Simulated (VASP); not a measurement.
MgZr2, 3 atoms in the cell. Symmetry: R-3m, No. 166, trigonal system. The conventional cell has a = 3.233 Å, b = 3.233 Å, c = 23.330 Å, α = 90.00°, β = 90.00°, γ = 120.00°. Zr (site symmetry 3m) is surrounded by 9 Zr at 3.09 to 3.23 Å and 3 Mg at 3.25 Å. Mg (site symmetry -3m) is surrounded by 6 Mg at 3.23 Å and 6 Zr at 3.25 Å. The cell comes from a database or a generator and needn't be the stable form of this composition.

```yaml
Program: VASP 6.6.1
Task: single point
Functional: PBE
Potentials_or_basis: VASP PAW PBE potentials, release 64 (Zr_sv, Mg)
Cutoff: 500 eV
k_mesh: 10 × 10 × 10
Occupations: gaussian, width 0.05 eV
Spin: no spin polarisation
Further_INCAR_settings: ALGO = Fast; EDIFF = 1e-06
```

Potentials or basis: VASP PAW PBE potentials, release 64 (Zr_sv, Mg).

Launch:

```console
$ cat potpaw_PBE.64/Zr_sv/POTCAR potpaw_PBE.64/Mg/POTCAR > POTCAR
$ mpirun -np 1 vasp_std > vasp.out
```

Hardware: 1 thread of Intel(R) Xeon(R) Platinum 8375C CPU @ 2.90GHz (Ice Lake), on a shared host.

Task: How long does it take, and how much memory?

Result: Wall time 17 min on 1 thread of Intel(R) Xeon(R) Platinum 8375C CPU @ 2.90GHz (Ice Lake) (shared host), peak memory 0.56 GiB. Counts: scf iterations 22, k points 116.
